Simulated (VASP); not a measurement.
# CdIn (P-6m2) in VASP: further runs, part 2 of 2

VASP 6.6.1. The steps go on from the part before.

### Step 4. Single point, PBEsol (20.84 Å³/atom)

This run uses another cell than the first one, of 20.84 Å³/atom.

INCAR

```
SYSTEM = CdIn
  ALGO = Fast
  EDIFF = 1E-6
  ENCUT = 520
  GGA = PS
  ISIF = 2
  ISMEAR = 0
  LASPH = .True.
  LCHARG = .True.
  LELF = .True.
  LREAL = .False.
  LVHAR = .True.
  LWAVE = .False.
  NBANDS = 20
  NELM = 60
  PREC = Accurate
  SIGMA = 0.15
```

KPOINTS

```
k-points
0
Gamma
  18 18 10
  0 0 0
```

POSCAR

```
CdIn
1.0
    3.0830958372      0.0000000000      0.0000000000
   -1.5415479186      2.6700393173      0.0000000000
    0.0000000000      0.0000000000      5.0622042373
Cd In
1 1
Direct
    0.0000000000      0.0000000000      0.5000000000
    0.6666666667      0.3333333333      0.0000000000
```

Potentials or basis: VASP PAW PBE potentials, release 64 (Cd, In_d).

Command:

```console
> cat potpaw_PBE.64/Cd/POTCAR potpaw_PBE.64/In_d/POTCAR > POTCAR
> mpirun -np 1 vasp_std > vasp.out
```

OUTCAR:

```text
SYSTEM = CdIn
   EDIFF = 1E-6
   ENCUT = 520
   GGA = PS
   ISIF = 2
   ISMEAR = 0
   LASPH = .True.
   LREAL = .False.
   NELM = 60
   PREC = Accurate

 ion  position               nearest neighbor table
   1  0.000  0.000  0.500-   2 3.09   2 3.09   2 3.09   2 3.09   2 3.09   2 3.09
   2  0.667  0.333  0.000-   1 3.09   1 3.09   1 3.09   1 3.09   1 3.09   1 3.09

  LATTYP: Found a hexagonal cell.
 ALAT       =     3.0830958372
 C/A-ratio  =     1.6419224392

  Lattice vectors:

 A1 = (   3.0830958372,   0.0000000000,   0.0000000000)
 A2 = (  -1.5415479186,   2.6700393173,   0.0000000000)
 A3 = (   0.0000000000,   0.0000000000,   5.0622042373)

Analysis of symmetry for initial positions (statically):
=====================================================================
 Subroutine PRICEL returns:
 Original cell was already a primitive cell.

 Routine SETGRP: Setting up the symmetry group for a
 hexagonal supercell.

 Subroutine GETGRP returns: Found 12 space group operations
 (whereof 12 operations were pure point group operations)
 out of a pool of 24 trial point group operations.

The static configuration has the point symmetry D_3h.

[... 159 lines left out ...]

  energy without entropy =       -3.93545167  energy(sigma->0) =       -3.94086916

 E-fermi :   6.7306     XC(G=0): -11.4769

 val. band max:        6.7275369893   @ k =   0.2778   0.2778   0.2000
 cond. band min:       6.7359150923   @ k =   0.3333   0.1111   0.5000
 fundamental gap:      0.0083781030
 Fermi energy:         6.7306038657

 k-point     1 :       0.0000    0.0000    0.0000
  band No.  band energies     occupation
      1      -8.3012      2.00000
      2      -8.1413      2.00000
      3      -8.1413      2.00000
      4      -7.8227      2.00000
      5      -7.8227      2.00000
      6      -3.8123      2.00000
[... 541 lines left out ...]
     19      17.0665      0.00000
     20      18.7889      0.00000

 [... further k-points ...]

------------------------ aborting loop because EDIFF is reached ----------------------------------------

  FORCE on cell =-STRESS in cart. coord.  units (eV):
  Direction    XX          YY          ZZ          XY          YZ          ZX
  --------------------------------------------------------------------------------------
  -------------------------------------------------------------------------------------
  Total        2.1969644      2.1969644      2.2867119      0.0000000      0.0000000      0.0000000
  in kB       84.4674263     84.4674263     87.9179763      0.0000000      0.0000000      0.0000000
  external PRESSURE =      85.6176096 kB  Pullay stress =       0.0000000 kB

 VOLUME and BASIS-vectors are now :
 -----------------------------------------------------------------------------
  energy-cutoff  :      520.00
  volume of cell :       41.67
      direct lattice vectors                 reciprocal lattice vectors
     3.083095837  0.000000000  0.000000000     0.324349308  0.187263160  0.000000000
    -1.541547919  2.670039317  0.000000000     0.000000000  0.374526320  0.000000000
     0.000000000  0.000000000  5.062204237     0.000000000  0.000000000  0.197542405

 POSITION                                       TOTAL-FORCE (eV/Angst)
 -----------------------------------------------------------------------------------
      0.00000      0.00000      2.53110        -0.000000      0.000000      0.000000
      1.54155      0.89001      0.00000         0.000000      0.000000      0.000000
 -----------------------------------------------------------------------------------
    total drift:                               -0.000000      0.000000      0.000000

  FREE ENERGIE OF THE ION-ELECTRON SYSTEM (eV)
  ---------------------------------------------------
  free  energy   TOTEN  =        -3.9462866421 eV

  energy  without entropy=       -3.9354516717  energy(sigma->0) =       -3.94086916
```

OSZICAR:

```text
N       E                     dE             d eps       ncg     rms          rms(c)
DAV:   1     0.206489414467E+03    0.20649E+03   -0.12628E+04  8936   0.164E+03
DAV:   2     0.652173219991E+01   -0.19997E+03   -0.19337E+03  8968   0.387E+02
DAV:   3    -0.401789087943E+01   -0.10540E+02   -0.10469E+02 10440   0.975E+01
DAV:   4    -0.421285930970E+01   -0.19497E+00   -0.19488E+00 10260   0.122E+01
DAV:   5    -0.422036812154E+01   -0.75088E-02   -0.75084E-02 11772   0.239E+00    0.524E+00
RMM:   6    -0.396911272889E+01    0.25126E+00   -0.40556E-01 10006   0.559E+00    0.393E+00
RMM:   7    -0.394947013143E+01    0.19643E-01   -0.32800E-02 11214   0.194E+00    0.195E+00
RMM:   8    -0.394617186976E+01    0.32983E-02   -0.10329E-02 11797   0.104E+00    0.189E-01
RMM:   9    -0.394619013745E+01   -0.18268E-04   -0.25670E-03 12355   0.688E-01    0.876E-02
RMM:  10    -0.394626372331E+01   -0.73586E-04   -0.84025E-04 13171   0.253E-01    0.113E-01
RMM:  11    -0.394627946118E+01   -0.15738E-04   -0.18741E-04 14091   0.116E-01    0.155E-01
RMM:  12    -0.394629334833E+01   -0.13887E-04   -0.58481E-05 11301   0.941E-02    0.714E-02
RMM:  13    -0.394629302400E+01    0.32433E-06   -0.17763E-05 13011   0.334E-02    0.385E-02
RMM:  14    -0.394629142031E+01    0.16037E-05   -0.32133E-06  7037   0.174E-02    0.306E-02
RMM:  15    -0.394628967127E+01    0.17490E-05   -0.13006E-06  5643   0.123E-02    0.199E-02
RMM:  16    -0.394628707255E+01    0.25987E-05   -0.33278E-06  9109   0.192E-02    0.468E-03
RMM:  17    -0.394628664205E+01    0.43050E-06   -0.79010E-07  5326   0.972E-03
   1 F= -.39462866E+01 E0= -.39408692E+01  d E =-.108350E-01
```

stdout:

```text
POSCAR found type information on POSCAR CdIn
 POSCAR found :  2 types and       2 ions
 scaLAPACK will be used
 -----------------------------------------------------------------------------
|                                                                             |
|                                                                             |
|     You enforced a specific xc type in the INCAR file but a different       |
|     I HOPE YOU KNOW WHAT YOU ARE DOING!                                     |
|                                                                             |
 -----------------------------------------------------------------------------

 LDA part: xc-table for (Slater+PW92), standard interpolation
 POSCAR, INCAR and KPOINTS ok, starting setup
 FFT: planning ... GRIDC
 FFT: planning ... GRID_SOFT
 FFT: planning ... GRID
 WAVECAR not read
 entering main loop
WARNING in EDDRMM: call to ZHEGV failed, returncode =   8  4     20
WARNING in EDDRMM: call to ZHEGV failed, returncode =   6  3     18
WARNING in EDDRMM: call to ZHEGV failed, returncode =   8  4     18
WARNING in EDDRMM: call to ZHEGV failed, returncode =   8  4     20
```

Run time: 4.4 min. Hardware: 1 thread of Intel Xeon Platinum 8259CL at 2.50GHz (Skylake/Cascade Lake), shared host; peak memory 0.3 GiB.

What came out:

* Free energy: -3.9463 eV
* Pressure: 8.6 GPa
* Band gap on the k mesh: zero (an odd number of electrons rules out a gap without spin polarisation)

Stress tensor (GPa, compression positive):
```
8.45 0.00 0.00
0.00 8.45 0.00
0.00 0.00 8.79
```

Caveat: the cell stands under pressure; the PAW data sets were made with another functional, which shifts forces and pressure a little; spin-orbit coupling is left out, which moves the levels of the heavy elements.

### Step 5. The runs side by side

```tsv
potentials or basis	cell	cutoff (eV)	gap on the mesh (eV)	pressure (GPa)
VASP PAW PBE potentials, release 64 (Cd_sv_GW, In_d)	a = 3.145, b = 3.145, c = 6.194 Å, angles 90.0, 90.0, 120.0°, 2 atoms	540	none	-4.1
VASP PAW PBE potentials, release 64 (Cd, In_d)	a = 2.902, b = 2.902, c = 5.715 Å, angles 90.0, 90.0, 120.0°, 2 atoms	520	none	10.1
VASP PAW PBE potentials, release 64 (Cd, In_d)	a = 3.083, b = 3.083, c = 5.062 Å, angles 90.0, 90.0, 120.0°, 2 atoms	520	none	8.6
```

Alike in all rows: task single point; level PBEsol; no spin polarisation; k mesh 18 × 18 × 10; smearing gaussian 0.15 eV.

Caveats: the PAW data sets were made with another functional, which shifts forces and pressure a little; spin-orbit coupling is left out, which moves the levels of the heavy elements; the cell stands under pressure (at least some runs); the cell stands under tension (at least some runs).

Total energies depend on the potentials used, so only differences within one code and one set of settings carry meaning.
